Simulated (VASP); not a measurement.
# RuS with TPSS: from relaxation to properties, part 4 of 5

Wanted: the relaxed cell of RuS and its properties. The cell is invented: it takes the structure of COD entry 9008781, ZrS (space group 225 there), with some of its atoms replaced by other elements, volume scaled by an estimate. It may not be a known or stable phase.

VASP 6.6.1, plane waves and PAW; the level of theory is named at each step.

Still holding for the runs below: This run has no spin polarisation, although Ru can carry a moment.

So far. Step 5 (Band structure (TPSS)): There is no gap at this level. Step 6 (Total and projected DOS (TPSS)): The finer mesh and the other smearing move the Fermi level by -0.01 eV from the 7×7×7 run, a small shift, which tests the Fermi level alone. Of the states within 0.3 eV of the Fermi level, the largest shares in the PAW spheres are Ru d 76 % and S p 9 %. The rest lies in smaller channels or between the spheres. The relaxed cell has a = 4.902 Å (conventional setting).

**7. Vibrations at Γ (TPSS)**

Level of this step: TPSS, no spin polarisation; plane waves and PAW (Ru_pv, S); invented cell (VASP).

Zone-centre modes test whether the atoms sit at a minimum within this cell. IBRION = 6 takes the force constants from differences of forces between displaced cells, so the forces must be tight.

INCAR reads:

```
SYSTEM = RuS
PREC = Accurate
ENCUT = 400
EDIFF = 1E-08
NELM = 100
ISMEAR = 1
SIGMA = 0.2
LREAL = .FALSE.
ALGO = Normal
METAGGA = TPSS
LASPH = .TRUE.
NBANDS = 16
LORBIT = 11
LWAVE = .FALSE.
LCHARG = .FALSE.
IBRION = 6
NFREE = 2
POTIM = 0.015
ISIF = 2
NSW = 1
```

POSCAR reads:

```
RuS
1.0
    0.0000000000      2.4508609976      2.4508609976
    2.4508609976      0.0000000000      2.4508609976
    2.4508609976      2.4508609976      0.0000000000
Ru S
1 1
Direct
    0.0000000000      0.0000000000      0.0000000000
    0.5000000000      0.5000000000      0.5000000000
```

KPOINTS reads:

```
Automatic mesh
0
Gamma
14 14 14
0 0 0
```

PAW data sets: Ru_pv and S (PBE family, release 64).

Run with:

```sh
> mpirun -np 1 vasp_std
```

The program printed:

```text
[... set-up lines as in an earlier step ...]
 entering main loop
       N       E                     dE             d eps       ncg     rms          rms(c)
DAV:   1     0.126378862774E+03    0.12638E+03   -0.10175E+04  3384   0.103E+03
DAV:   2    -0.108071936675E+02   -0.13719E+03   -0.13397E+03  4240   0.307E+02
DAV:   3    -0.136820615113E+02   -0.28749E+01   -0.28648E+01  3864   0.469E+01
DAV:   4    -0.136968941678E+02   -0.14833E-01   -0.14831E-01  4312   0.355E+00
DAV:   5    -0.136970408376E+02   -0.14667E-03   -0.14667E-03  3848   0.326E-01    0.238E+01
DAV:   6    -0.265596636349E+02   -0.12863E+02   -0.26191E+01  3424   0.483E+01    0.571E+00
DAV:   7    -0.263209336546E+02    0.23873E+00   -0.12324E+00  3624   0.131E+01    0.292E+00
DAV:   8    -0.263076849299E+02    0.13249E-01   -0.55664E-02  4184   0.200E+00    0.173E+00
DAV:   9    -0.263205465295E+02   -0.12862E-01   -0.62508E-02  3832   0.225E+00    0.696E-01
DAV:  10    -0.263206525350E+02   -0.10601E-03   -0.13908E-03  4352   0.298E-01    0.303E-01
DAV:  11    -0.263204529307E+02    0.19960E-03   -0.16087E-03  3968   0.345E-01    0.766E-02
DAV:  12    -0.263204588620E+02   -0.59313E-05   -0.24744E-05  4536   0.387E-02    0.656E-02
DAV:  13    -0.263204602710E+02   -0.14090E-05   -0.10163E-05  3864   0.207E-02    0.943E-03
DAV:  14    -0.263204598008E+02    0.47021E-06   -0.81049E-07  4368   0.801E-03    0.771E-03
DAV:  15    -0.263204599930E+02   -0.19216E-06   -0.16936E-08  3512   0.126E-03    0.139E-03
DAV:  16    -0.263204600191E+02   -0.26145E-07   -0.24495E-09  2880   0.590E-04    0.101E-03
DAV:  17    -0.263204599964E+02    0.22711E-07   -0.37701E-10  2312   0.148E-04    0.570E-04
DAV:  18    -0.263204599816E+02    0.14829E-07   -0.11659E-10  2216   0.832E-05    0.819E-05
DAV:  19    -0.263204599812E+02    0.35971E-09   -0.28158E-11  2136   0.302E-05
   1 F= -.26320460E+02 E0= -.26315066E+02  d E =-.161827E-01
 Found     2 degrees of freedom:
 Finite differences POTIM= 0.01500 DOF=   2
 bond charge predicted
       N       E                     dE             d eps       ncg     rms          rms(c)
DAV:   1    -0.263100568238E+02    0.10403E-01   -0.14240E+00  8368   0.210E+01    0.261E-01
DAV:   2    -0.263212630732E+02   -0.11206E-01   -0.81529E-02  8080   0.272E+00    0.139E-01
DAV:   3    -0.263214245317E+02   -0.16146E-03   -0.83314E-04 10488   0.228E-01    0.771E-02
DAV:   4    -0.263214829517E+02   -0.58420E-04   -0.67741E-05  8440   0.709E-02    0.190E-02
DAV:   5    -0.263214856220E+02   -0.26703E-05   -0.50639E-06  9904   0.217E-02    0.112E-02
DAV:   6    -0.263214856189E+02    0.31491E-08   -0.10177E-06  9952   0.879E-03    0.583E-03
DAV:   7    -0.263214856803E+02   -0.61477E-07   -0.15457E-07  9664   0.336E-03    0.149E-03
DAV:   8    -0.263214856754E+02    0.49167E-08   -0.78916E-09  5880   0.882E-04
   2 F= -.26321486E+02 E0= -.26316115E+02  d E =-.161119E-01
[...]
3 F= -.26321486E+02 E0= -.26316115E+02  d E =-.161118E-01
[...]
4 F= -.26321483E+02 E0= -.26316113E+02  d E =-.161117E-01
 Finite differences progress:
  Degree of freedom:   2/  2
  Displacement:        1/  2
  Total:               3/  4
 bond charge predicted
       N       E                     dE             d eps       ncg     rms          rms(c)
DAV:   1    -0.263154989607E+02    0.59844E-02   -0.63836E-01  7816   0.409E+00    0.360E-01
DAV:   2    -0.263216644184E+02   -0.61655E-02   -0.24681E-02  8760   0.113E+00    0.145E-01
DAV:   3    -0.263214934649E+02    0.17095E-03   -0.68151E-04  9944   0.201E-01    0.593E-02
DAV:   4    -0.263214838686E+02    0.95963E-05   -0.12454E-04  8808   0.778E-02    0.224E-02
DAV:   5    -0.263214828976E+02    0.97100E-06   -0.85771E-06  9624   0.294E-02    0.157E-02
DAV:   6    -0.263214832507E+02   -0.35306E-06   -0.20945E-06 10160   0.136E-02    0.610E-03
DAV:   7    -0.263214833220E+02   -0.71335E-07   -0.94179E-08  9624   0.283E-03    0.328E-03
DAV:   8    -0.263214833685E+02   -0.46505E-07   -0.27488E-08  9168   0.125E-03    0.439E-04
DAV:   9    -0.263214833712E+02   -0.27130E-08   -0.57554E-10  5200   0.261E-04
   5 F= -.26321483E+02 E0= -.26316113E+02  d E =-.161118E-01
 Finite differences progress:
  Degree of freedom:   2/  2
  Displacement:        2/  2
  Total:               4/  4
```

Run time: 27 min. Hardware: 1 MPI rank of AMD EPYC 7R43, shared host; peak memory 0.22 GiB.

OUTCAR, selected parts (step 7):

```text
   k-points           NKPTS =    104   k-points in BZ     NKDIM =    104   number of bands    NBANDS=     16

   NELECT =      20.0000    total number of electrons

 E-fermi :  10.2330

 k-point     1 :       0.0000    0.0000    0.0000
  band No.  band energies     occupation
    ...
      8       8.0265      2.00000
      9       8.1087      2.00000
     10       8.1738      2.00000
     11       8.1738      2.00000
     12       8.2443      2.00000
     13      14.6530      0.00000
     14      20.4698      0.00000
     15      22.1530      0.00000
     16      22.4888      0.00000

  Total        0.0371084      0.0275545      0.0275545      0.0000000      0.0000000     -0.0000000
  in kB        2.0192828      1.4994010      1.4994010      0.0000000      0.0000000     -0.0000000
  external PRESSURE =       1.6726949 kB  Pullay stress =       0.0000000 kB

 POSITION                                       TOTAL-FORCE (eV/Angst)
 -----------------------------------------------------------------------------------
      0.00000      0.00000      0.00000         0.136244      0.000000      0.000000
      2.43586      2.45086      2.45086        -0.136244      0.000000      0.000000
 -----------------------------------------------------------------------------------
    total drift:                                0.000014      0.000000      0.000000

  FREE ENERGIE OF THE ION-ELECTRON SYSTEM (eV)
  ---------------------------------------------------
  free  energy   TOTEN  =       -26.3214833712 eV

  energy  without entropy=      -26.3053715858  energy(sigma->0) =      -26.31611278

 Eigenvectors and eigenvalues of the dynamical matrix
 ----------------------------------------------------

   1 f  =    0.001086 THz     0.006826 2PiTHz    0.036237 cm-1     0.004493 meV
             X         Y         Z           dx          dy          dz
      0.000000  0.000000  0.000000     0.819438    0.211222   -0.207262
      2.450861  2.450861  2.450861     0.461682    0.119005   -0.116774

   2 f  =    0.001086 THz     0.006826 2PiTHz    0.036237 cm-1     0.004493 meV
             X         Y         Z           dx          dy          dz
      0.000000  0.000000  0.000000     0.226491   -0.054926    0.839486
      2.450861  2.450861  2.450861     0.127608   -0.030946    0.472977

   3 f  =    0.001086 THz     0.006826 2PiTHz    0.036237 cm-1     0.004493 meV
             X         Y         Z           dx          dy          dz
      0.000000  0.000000  0.000000    -0.190458    0.843457    0.106571
      2.450861  2.450861  2.450861    -0.107307    0.475214    0.060044

   4 f/i=    9.550874 THz    60.009911 2PiTHz  318.582862 cm-1    39.499223 meV
             X         Y         Z           dx          dy          dz
      0.000000  0.000000  0.000000    -0.209714   -0.443811    0.000000
      2.450861  2.450861  2.450861     0.372222    0.787720    0.000000

   5 f/i=    9.550874 THz    60.009911 2PiTHz  318.582862 cm-1    39.499223 meV
             X         Y         Z           dx          dy          dz
      0.000000  0.000000  0.000000     0.000000    0.000000   -0.490865
      2.450861  2.450861  2.450861     0.000000   -0.000000    0.871235

   6 f/i=    9.550874 THz    60.009911 2PiTHz  318.582862 cm-1    39.499223 meV
             X         Y         Z           dx          dy          dz
      0.000000  0.000000  0.000000     0.443811   -0.209714    0.000000
      2.450861  2.450861  2.450861    -0.787720    0.372222    0.000000

 ELASTIC MODULI CONTR FROM IONIC RELAXATION (kBar)
 Direction    XX          YY          ZZ          XY          YZ          ZX
 --------------------------------------------------------------------------------
 XX           0.0000      0.0000      0.0000      0.0000      0.0000      0.0000
 YY           0.0000      0.0000      0.0000      0.0000      0.0000      0.0000
 ZZ           0.0000      0.0000      0.0000      0.0000      0.0000      0.0000
 XY           0.0000      0.0000      0.0000      0.0000      0.0000      0.0000
 YZ           0.0000      0.0000      0.0000      0.0000      0.0000      0.0000
 ZX           0.0000      0.0000      0.0000      0.0000      0.0000      0.0000
 --------------------------------------------------------------------------------

[... 6 parts as in an earlier step ...]

[... 10 further parts left out ...]
```

CONTCAR:

```
RuS
   1.00000000000000
     0.0000000000000000    2.4508609976000000    2.4508609976000000
     2.4508609976000000    0.0000000000000000    2.4508609976000000
     2.4508609976000000    2.4508609976000000    0.0000000000000000
  Ru              S
     1     1
Direct
     0.0000000000000000    0.0000000000000000    0.0000000000000000
     0.5030601490689780    0.4969398509310220    0.4969398509310220
```

The last energy, forces, stress and levels in OUTCAR belong to the last displaced cell, not to the cell of POSCAR.

Numbers from this step:

```
bands                     : 16
irreducible k-points      : 104
pressure of the cell      : 0.1605 GPa
largest force of the cell : 0 eV/Å
```

The modes at Γ (shares of kinetic energy by element, %) (negative means imaginary):

| mode | frequency (cm⁻¹) | symmetry | Ru % | S % |
| --- | --- | --- | --- | --- |
| 1 | -318.6 | T1u | 24 | 76 |
| 2 | -318.6 | T1u | 24 | 76 |
| 3 | -318.6 | T1u | 24 | 76 |
| 4 | 0.0 | acoustic | 76 | 24 |
| 5 | 0.0 | acoustic | 76 | 24 |
| 6 | 0.0 | acoustic | 76 | 24 |

Displacements in mode 2 (-318.6 cm⁻¹), the largest set to 1:
```
Ru1  0.00  0.00 -0.32
S2   0.00  0.00  1.00
```

The three acoustic modes come out at zero, but 3 optical modes are imaginary, so the cell is a saddle point and not a minimum. By the characters of their eigenvectors the optical modes sort into (cm⁻¹) infrared active: T1u 319i.

**8. Band structure (TPSS + SOC)**

This step: TPSS, spin-orbit coupling, no spin polarisation; plane waves and PAW (Ru_pv, S); invented cell (VASP 6.6.1).

Levels along the symmetry lines show where the bands peak and cross; KPOINTS_OPT computes them in the converged potential. Spin-orbit coupling needs spinors and the noncollinear program, where each band holds one electron.

INCAR reads:

```
SYSTEM = RuS
PREC = Accurate
ENCUT = 400
EDIFF = 1E-06
NELM = 100
ISMEAR = -1
SIGMA = 0.05
LREAL = .FALSE.
ALGO = Normal
METAGGA = TPSS
LASPH = .TRUE.
LNONCOLLINEAR = .TRUE.
MAGMOM = 0 0 0 0 0 0
NBANDS = 32
GGA_COMPAT = .FALSE.
LSORBIT = .TRUE.
LMAXMIX = 4
LORBIT = 11
LWAVE = .FALSE.
LCHARG = .FALSE.
```

POSCAR is that of step 7.

KPOINTS reads:

```
Automatic mesh
0
Gamma
6 6 6
0 0 0
```

KPOINTS_OPT reads:

```
Line mode
16
Line-mode
Reciprocal
  0.00000000   0.00000000   0.00000000 GAMMA
  0.50000000   0.00000000   0.50000000 X

  0.50000000   0.00000000   0.50000000 X
  0.50000000   0.25000000   0.75000000 W

  0.50000000   0.25000000   0.75000000 W
  0.37500000   0.37500000   0.75000000 K

  0.37500000   0.37500000   0.75000000 K
  0.00000000   0.00000000   0.00000000 GAMMA

  0.00000000   0.00000000   0.00000000 GAMMA
  0.50000000   0.50000000   0.50000000 L

  0.50000000   0.50000000   0.50000000 L
  0.62500000   0.25000000   0.62500000 U

  0.62500000   0.25000000   0.62500000 U
  0.50000000   0.25000000   0.75000000 W

  0.50000000   0.25000000   0.75000000 W
  0.50000000   0.50000000   0.50000000 L

  0.50000000   0.50000000   0.50000000 L
  0.37500000   0.37500000   0.75000000 K

  0.62500000   0.25000000   0.62500000 U
  0.50000000   0.00000000   0.50000000 X
```

Run with:

```sh
> mpirun -np 1 vasp_ncl
```

The program printed:

```text
[... set-up lines as in an earlier step ...]
 entering main loop
       N       E                     dE             d eps       ncg     rms          rms(c)
DAV:   1     0.162786544094E+03    0.16279E+03   -0.97739E+03  1056   0.105E+03
DAV:   2    -0.794080361199E+01   -0.17073E+03   -0.16500E+03  1168   0.342E+02
DAV:   3    -0.137904221590E+02   -0.58496E+01   -0.57753E+01  1232   0.650E+01
DAV:   4    -0.138453162826E+02   -0.54894E-01   -0.54869E-01  1128   0.644E+00
DAV:   5    -0.138460835412E+02   -0.76726E-03   -0.76718E-03  1208   0.721E-01    0.246E+01
DAV:   6    -0.267390470956E+02   -0.12893E+02   -0.23702E+01  1048   0.485E+01    0.633E+00
DAV:   7    -0.264749552579E+02    0.26409E+00   -0.11374E+00  1072   0.134E+01    0.329E+00
DAV:   8    -0.264583873513E+02    0.16568E-01   -0.48031E-02  1208   0.196E+00    0.180E+00
DAV:   9    -0.264636019244E+02   -0.52146E-02   -0.41747E-02  1104   0.174E+00    0.817E-01
DAV:  10    -0.264637410280E+02   -0.13910E-03   -0.91686E-04  1288   0.248E-01    0.460E-01
DAV:  11    -0.264635159426E+02    0.22509E-03   -0.10742E-03  1144   0.260E-01    0.717E-02
DAV:  12    -0.264634856695E+02    0.30273E-04   -0.19468E-04  1224   0.144E-01    0.689E-02
DAV:  13    -0.264634865025E+02   -0.83294E-06   -0.41322E-06  1232   0.165E-02
   1 F= -.26463487E+02 E0= -.26446908E+02  d E =-.331570E-01  mag=     0.0000    -0.0000     0.0000
 Start KPOINTS_OPT (optional k-point list driver)
k-point batch [1-16\160]
       N       E                     dE             ncg
DAV:   1     0.912279225155E+03   -0.40157E+04     1072
DAV:   2    -0.180666072680E+04   -0.27189E+04     1208
DAV:   3    -0.189047424452E+04   -0.83814E+02     1208
DAV:   4    -0.189147786951E+04   -0.10036E+01     1312
DAV:   5    -0.189149607217E+04   -0.18203E-01     1208
DAV:   6    -0.189149660636E+04   -0.53419E-03     1344
DAV:   7    -0.189149661318E+04   -0.68189E-05     1104
DAV:   8    -0.189149661346E+04   -0.28224E-06      880
[...]
k-point batch [145-160\160]
       N       E                     dE             ncg
DAV:   1     0.760523570144E+03   -0.10748E+05     1128
DAV:   2    -0.182679599265E+04   -0.25873E+04     1144
DAV:   3    -0.191346070502E+04   -0.86665E+02     1280
DAV:   4    -0.191431161927E+04   -0.85091E+00     1152
DAV:   5    -0.191432190256E+04   -0.10283E-01     1232
DAV:   6    -0.191432208522E+04   -0.18266E-03     1184
DAV:   7    -0.191432208860E+04   -0.33820E-05     1200
DAV:   8    -0.191432208867E+04   -0.65288E-07      840
```

It took 15 min on 1 MPI rank; peak memory 0.18 GiB.

OUTCAR, selected parts (step 8):

```text
   k-points           NKPTS =     16   k-points in BZ     NKDIM =     16   number of bands    NBANDS=     32

   NELECT =      20.0000    total number of electrons

 E-fermi :  10.2759

 k-point     1 :       0.0000    0.0000    0.0000
  band No.  band energies     occupation
    ...
     20       8.1448      1.00000
     21       8.2143      1.00000
     22       8.2143      1.00000
     23       8.2143      1.00000
     24       8.2143      1.00000
     25      14.6511      0.00000
     26      14.6511      0.00000
     27      20.4719      0.00000
     28      20.4719      0.00000
     29      22.1313      0.00000
    ...

  Total        0.1755090      0.1755090      0.1755090     -0.0000000     -0.0000000      0.0000000
  in kB        9.5504531      9.5504531      9.5504531     -0.0000000     -0.0000000      0.0000000
  external PRESSURE =       9.5504531 kB  Pullay stress =       0.0000000 kB

 POSITION                                       TOTAL-FORCE (eV/Angst)
 -----------------------------------------------------------------------------------
      0.00000      0.00000      0.00000         0.000000      0.000000     -0.000000
      2.45086      2.45086      2.45086         0.000000     -0.000000      0.000000
 -----------------------------------------------------------------------------------
    total drift:                               -0.000000      0.000000      0.000000

  FREE ENERGIE OF THE ION-ELECTRON SYSTEM (eV)
  ---------------------------------------------------
  free  energy   TOTEN  =       -26.4634865025 eV

  energy  without entropy=      -26.4303294833  energy(sigma->0) =      -26.44690799

 Spin-Orbit-Coupling matrix elements
 Ion:    1  E_soc:     -0.3041303
 Ion:    2  E_soc:     -0.0015352

 magnetization (x)
# of ion       s       p       d       tot
------------------------------------------
    1        0.000  -0.000  -0.000  -0.000
    2        0.000  -0.000   0.000  -0.000
--------------------------------------------------
tot          0.000  -0.000  -0.000  -0.000

 magnetization (y)
# of ion       s       p       d       tot
------------------------------------------
    1        0.000   0.000  -0.000  -0.000
    2       -0.000  -0.000   0.000  -0.000
--------------------------------------------------
tot         -0.000  -0.000  -0.000  -0.000

 magnetization (z)
# of ion       s       p       d       tot
------------------------------------------
    1        0.000   0.000   0.000   0.000
    2        0.000   0.000   0.000   0.000
--------------------------------------------------
tot          0.000   0.000   0.000   0.000

[... 7 parts as in an earlier step ...]

[... 9 further parts left out ...]
```

Numbers from this step:

```
SCF cycles              : 13
bands                   : 32
irreducible k-points    : 16
free energy (TOTEN)     : -26.46 eV
energy at zero smearing : -26.45 eV
Fermi energy            : 10.28 eV
pressure                : 0.9550 GPa
```

On-site spin-orbit energy by atom:

```csv
atom,on-site spin-orbit energy (eV)
Ru1,-0.304
S2,-0.002
```

The electronic bands at the labelled points (eV, zero at the Fermi level; # counts the bands kept):

```
          point     #9    #10    #11    #12    #13    #14    #15    #16
              Γ  -2.13  -2.13  -2.13  -2.13  -2.06  -2.06  -2.06  -2.06
0.47 of the way  -1.83  -1.83  -0.26  -0.26  -0.11  -0.11   1.15   1.15
              X  -1.39  -1.39  -0.35  -0.35  -0.16  -0.16   1.03   1.03
0.47 of the way  -0.48  -0.48  -0.37  -0.37  -0.16  -0.16   0.90   0.90
              W  -0.87  -0.87  -0.26  -0.26   0.36   0.36   0.50   0.50
0.47 of the way  -0.62  -0.62  -0.16  -0.16   0.60   0.60   0.67   0.67
              K  -0.57  -0.57  -0.04  -0.04   0.73   0.73   1.07   1.07
0.47 of the way  -1.01  -1.01  -0.15  -0.15   0.06   0.06   3.58   3.58
              Γ  -2.13  -2.13  -2.13  -2.13  -2.06  -2.06  -2.06  -2.06
0.47 of the way  -1.80  -1.80  -1.10  -1.10   1.33   1.33   1.34   1.34
              L  -0.74  -0.74   0.07   0.07   3.50   3.50   4.25   4.25
0.47 of the way  -0.75  -0.75  -0.13  -0.13   2.26   2.26   3.05   3.05
              U  -0.57  -0.57  -0.04  -0.04   0.73   0.73   1.07   1.07
0.47 of the way  -0.60  -0.60  -0.13  -0.13   0.65   0.65   0.71   0.71
              W  -0.87  -0.87  -0.26  -0.26   0.36   0.36   0.50   0.50
0.47 of the way  -0.92  -0.92  -0.17  -0.17   1.77   1.77   2.14   2.14
              L  -0.74  -0.74   0.07   0.07   3.50   3.50   4.25   4.25
0.53 of the way  -0.74  -0.74  -0.15  -0.15   1.97   1.97   2.80   2.80
              K  -0.57  -0.57  -0.04  -0.04   0.73   0.73   1.07   1.07
      jump to U  -0.57  -0.57  -0.04  -0.04   0.73   0.73   1.07   1.07
0.47 of the way  -0.49  -0.49  -0.37  -0.37  -0.13  -0.13   0.95   0.95
              X  -1.39  -1.39  -0.35  -0.35  -0.16  -0.16   1.03   1.03
```

Of the projections kept (Ru, S), the largest for each band there; the rest of the weight can lie on other orbitals:

```csv
point,#9,#10,#11,#12,#13,#14,#15,#16
Γ,Ru 1.00,Ru 1.00,Ru 1.00,Ru 1.00,S 0.96,S 0.96,S 0.96,S 0.96
X,Ru 1.00,Ru 1.00,Ru 1.00,Ru 1.00,Ru 1.00,Ru 1.00,Ru 0.93,Ru 0.93
W,Ru 0.85,Ru 0.85,Ru 0.99,Ru 0.99,Ru 0.95,Ru 0.95,Ru 0.92,Ru 0.92
K,Ru 1.00,Ru 1.00,Ru 0.93,Ru 0.93,Ru 0.93,Ru 0.93,Ru 0.80,Ru 0.80
Γ,Ru 1.00,Ru 1.00,Ru 1.00,Ru 1.00,S 0.96,S 0.96,S 0.96,S 0.96
L,Ru 0.99,Ru 0.99,Ru 0.91,Ru 0.91,Ru 0.55,Ru 0.55,Ru 0.64,Ru 0.64
```

At these settings, which differ from those of the relaxation, the cell is under a pressure of 1.0 GPa. Part of this is the spin-orbit coupling, so a relaxation with it would give a larger cell.

(Continued in part 5 of 5.)

[Lines on the potential files, build, host, timing and source positions are cut from VASP's logs without a mark.]

[Logs are printed without paths, hosts, clocks, repeated set-up lines and the standing remarks that a program may print on its own settings, such as how far it seeks lower states.]

[Hosts, paths, dates, database ids (printed as entryN), source tags and the programs' standing remarks are cut or masked in the printed files.]

[A measured line is paired with the nearest computed mode of its activity, which favours agreement.]

[In band tables of VASP the shares of atoms and orbitals are scaled to a sum of 1 inside the atoms' spheres.]
